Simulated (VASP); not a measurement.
# EuCuBi (P6_3/mmc) in VASP: single point with PBEsol

Aim: the single point of EuCuBi with PBEsol.

Program: VASP 6.6.1. These are calculated values, not measurements. Logs are shortened: lines on timing, memory, paths and dates and some standing lists are left out, and cuts for length are marked.

## (1) The cell of the first run

The structure is hexagonal, space group P6_3/mmc (No. 194). Conventional cell: a = 4.576 Å, b = 4.576 Å, c = 8.141 Å, α = 90.00°, β = 90.00°, γ = 120.00°. Bi (site symmetry -6m2) has 3 Cu at 2.64 Å and 6 Eu at 3.33 Å within 3.5 Å. Within 4.6 Å of Eu (site symmetry -3m) lie 6 Bi at 3.33 Å and 6 Cu at 3.33 Å and 8 Eu at 4.07 to 4.58 Å. Within 3.5 Å of Cu (site symmetry -6m2) lie 3 Bi at 2.64 Å and 6 Eu at 3.33 Å.

## (2) Single point, PBEsol, collinear spin, ferromagnetic start

INCAR

```
PREC = Accurate
ENCUT = 520
EDIFF = 1E-6
ISMEAR = -1
SIGMA = 0.05
LREAL = F
LASPH = T
NELM = 150
ALGO = Normal
ISIF = 2
LWAVE = F
LCHARG = T
ISPIN = 2
MAGMOM = 0 0 7 7 0.6 0.6
LORBIT = 11
LMAXMIX = 6
GGA = PS
LELF = T
LVHAR = T
NBANDS = 56
```

KPOINTS

```
regular mesh
0
Gamma
  7 7 3
```

POSCAR

```
EuCuBi
1.0
    4.5757466793      0.0000000000      0.0000000000
   -2.2878733397      3.9627128655      0.0000000000
    0.0000000000      0.0000000000      8.1409326975
Bi Eu Cu
2 2 2
Direct
    0.3333333333      0.6666666667      0.2500000000
    0.6666666667      0.3333333333      0.7500000000
    0.0000000000      0.0000000000      0.0000000000
    0.0000000000      0.0000000000      0.5000000000
    0.6666666667      0.3333333333      0.2500000000
    0.3333333333      0.6666666667      0.7500000000
```

Potentials or basis: VASP PAW PBE potentials, release 64 (Bi_d, Eu, Cu).

Started as:

```sh
$ cat potpaw_PBE.64/Bi_d/POTCAR potpaw_PBE.64/Eu/POTCAR potpaw_PBE.64/Cu/POTCAR > POTCAR
$ mpirun -np 1 vasp_std > vasp.out
```

OUTCAR:

```text
PREC = Accurate
   ENCUT = 520
   EDIFF = 1E-6
   ISMEAR = -1
   LREAL = F
   LASPH = T
   NELM = 150
   ISIF = 2
   ISPIN = 2
   LORBIT = 11
   GGA = PS

 ion  position               nearest neighbor table
   1  0.333  0.667  0.250-   5 2.64   5 2.64   5 2.64   3 3.33   4 3.33   4 3.33   3 3.33   4 3.33
                             3 3.33
   2  0.667  0.333  0.750-   6 2.64   6 2.64   6 2.64   3 3.33   4 3.33   3 3.33   4 3.33   3 3.33
                             4 3.33
   3  0.000  0.000  0.000-   1 3.33   2 3.33   1 3.33   2 3.33   2 3.33   1 3.33
   4  0.000  0.000  0.500-   1 3.33   2 3.33   1 3.33   2 3.33   2 3.33   1 3.33
   5  0.667  0.333  0.250-   1 2.64   1 2.64   1 2.64
   6  0.333  0.667  0.750-   2 2.64   2 2.64   2 2.64

  LATTYP: Found a hexagonal cell.
 ALAT       =     4.5757466793
 C/A-ratio  =     1.7791484687

  Lattice vectors:

 A1 = (   4.5757466793,   0.0000000000,   0.0000000000)
 A2 = (  -2.2878733397,   3.9627128655,   0.0000000000)
 A3 = (   0.0000000000,   0.0000000000,   8.1409326975)

Analysis of symmetry for initial positions (statically):
=====================================================================
 Subroutine PRICEL returns:
 Original cell was already a primitive cell.

 Routine SETGRP: Setting up the symmetry group for a
 hexagonal supercell.

 Subroutine GETGRP returns: Found 24 space group operations
 (whereof 12 operations were pure point group operations)
 out of a pool of 24 trial point group operations.

The static configuration has the point symmetry D_3d.
 The point group associated with its full space group is D_6h.

Analysis of symmetry for dynamics (positions and initial velocities):
=====================================================================
 Subroutine PRICEL returns:
 Original cell was already a primitive cell.

 Routine SETGRP: Setting up the symmetry group for a
 hexagonal supercell.

 Subroutine GETGRP returns: Found 24 space group operations
 (whereof 12 operations were pure point group operations)
 out of a pool of 24 trial point group operations.

The dynamic configuration has the point symmetry D_3d.
 The point group associated with its full space group is D_6h.

Analysis of structural, dynamic, and magnetic symmetry:
[... 143 lines left out ...]
  energy-cutoff  :      520.00
  volume of cell :      147.61
 maximum number of plane-waves:      4014
 NGX is ok and might be reduce to    36
   NGX = 17   NGY = 17   NGZ = 31

 number of electron      85.9999995 magnetization      13.9753692

 Free energy of the ion-electron system (eV)
  ---------------------------------------------------
  ext. energy  EPLUGINS =         0.00000000
  ---------------------------------------------------
  free energy    TOTEN  =       -43.89972428 eV

  energy without entropy =      -43.86914675  energy(sigma->0) =      -43.88443551

 E-fermi :   5.9088     XC(G=0): -10.7154

 val. band max:        5.8826124654   @ k =   0.4286   0.0000   0.0000
 cond. band min:       6.0143713133   @ k =   0.1429   0.0000   0.0000
 fundamental gap:      0.1317588480
 Fermi energy:         5.9087979516

 spin component 1

 k-point     1 :       0.0000    0.0000    0.0000
  band No.  band energies     occupation
      1     -35.5004      1.00000
      2     -35.4933      1.00000
      3     -16.6198      1.00000
      4     -16.6198      1.00000
      5     -16.6087      1.00000
      6     -16.6087      1.00000
[... 917 lines left out ...]
     54       8.7413      0.00000
     55       8.8004      0.00000
 Fermi energy:         5.9087979516

 spin component 2

 k-point     1 :       0.0000    0.0000    0.0000
  band No.  band energies     occupation
      1     -32.4499      1.00000
      2     -32.4403      1.00000
      3     -16.6213      1.00000
      4     -16.6213      1.00000
      5     -16.6160      1.00000
      6     -16.6160      1.00000
[... 917 lines left out ...]
     54      10.4244      0.00000
     55      10.4411      0.00000
 [bands above 55 left out]

------------------------ aborting loop because EDIFF is reached ----------------------------------------

  FORCE on cell =-STRESS in cart. coord.  units (eV):
  Direction    XX          YY          ZZ          XY          YZ          ZX
  --------------------------------------------------------------------------------------
  -------------------------------------------------------------------------------------
  Total       -0.0845531     -0.0845531     -0.2636834      0.0000000      0.0000000     -0.0000000
  in kB       -0.9177222     -0.9177222     -2.8619675      0.0000000      0.0000000     -0.0000000
  external PRESSURE =      -1.5658039 kB  Pullay stress =       0.0000000 kB

 VOLUME and BASIS-vectors are now :
 -----------------------------------------------------------------------------
  energy-cutoff  :      520.00
  volume of cell :      147.61
      direct lattice vectors                 reciprocal lattice vectors
     4.575746679  0.000000000  0.000000000     0.218543567  0.126176187  0.000000000
    -2.287873340  3.962712865  0.000000000     0.000000000  0.252352374  0.000000000
     0.000000000  0.000000000  8.140932698     0.000000000  0.000000000  0.122836048

 POSITION                                       TOTAL-FORCE (eV/Angst)
 -----------------------------------------------------------------------------------
     -0.00000      2.64181      2.03523        -0.000000      0.000000      0.000000
      2.28787      1.32090      6.10570         0.000000     -0.000000      0.000000
      0.00000      0.00000      0.00000        -0.000000      0.000000      0.000000
      0.00000      0.00000      4.07047        -0.000000      0.000000      0.000000
      2.28787      1.32090      2.03523        -0.000000      0.000000      0.000000
     -0.00000      2.64181      6.10570         0.000000      0.000000      0.000000
 -----------------------------------------------------------------------------------
    total drift:                                0.000000     -0.000000      0.000000

  FREE ENERGIE OF THE ION-ELECTRON SYSTEM (eV)
  ---------------------------------------------------
  free  energy   TOTEN  =       -43.8997242773 eV

  energy  without entropy=      -43.8691467467  energy(sigma->0) =      -43.88443551

 total charge

# of ion       s       p       d       f       tot
--------------------------------------------------
    1        1.413   1.707   9.915   0.000  13.035
    2        1.413   1.707   9.915   0.000  13.035
    3        2.032   5.714   0.354   6.619  14.719
    4        2.032   5.714   0.354   6.619  14.719
    5        0.440   0.302   9.217   0.000   9.959
    6        0.440   0.302   9.217   0.000   9.959
--------------------------------------------------
tot          7.771  15.446  38.972  13.238  75.427

 magnetization (x)

# of ion       s       p       d       f       tot
--------------------------------------------------
    1       -0.004  -0.051   0.009   0.000  -0.046
    2       -0.004  -0.051   0.009   0.000  -0.046
    3       -0.008  -0.098   0.094   6.593   6.581
    4       -0.008  -0.098   0.094   6.593   6.581
    5       -0.000   0.009  -0.005   0.000   0.004
    6       -0.000   0.009  -0.005   0.000   0.004
--------------------------------------------------
tot         -0.025  -0.279   0.196  13.185  13.077
```

stdout:

```text
POSCAR found type information on POSCAR BiEuCu
 POSCAR found :  3 types and       6 ions
 scaLAPACK will be used
 -----------------------------------------------------------------------------
|                                                                             |
|                                                                             |
|     You enforced a specific xc type in the INCAR file but a different       |
|     I HOPE YOU KNOW WHAT YOU ARE DOING!                                     |
|                                                                             |
 -----------------------------------------------------------------------------

 LDA part: xc-table for (Slater+PW92), standard interpolation
 POSCAR, INCAR and KPOINTS ok, starting setup
 FFT: planning ... GRIDC
 FFT: planning ... GRID_SOFT
 FFT: planning ... GRID
 WAVECAR not read
 entering main loop
```

Run time: 13 min. Hardware: 1 thread of Intel Xeon Platinum 8375C at 2.90GHz (Ice Lake), shared host; peak memory 0.48 GiB.

Results:

| Property | Result |
| --- | --- |
| Free energy | -43.8997 eV |
| Pressure | -0.2 GPa |
| Band gap on the k mesh | zero (filled and empty bands overlap) |
| Net moment | 13.98 μB per cell |
| Site moments | Bi -0.05; Eu +6.58; Cu +0.00 μB |
| Valence electrons inside the program's atomic spheres | Bi 13.04; Eu 14.72; Cu 9.96 |

Caveat: the PAW data sets were made with another functional, which shifts forces and pressure a little; spin-orbit coupling is left out, which moves the levels of the heavy elements; semilocal functionals describe open f shells poorly, which spoils levels, moments and volumes. The state reached can hang on the start; a lower one may exist.

The gap in the log of VASP goes by the Fermi energy; the results here count the filled bands.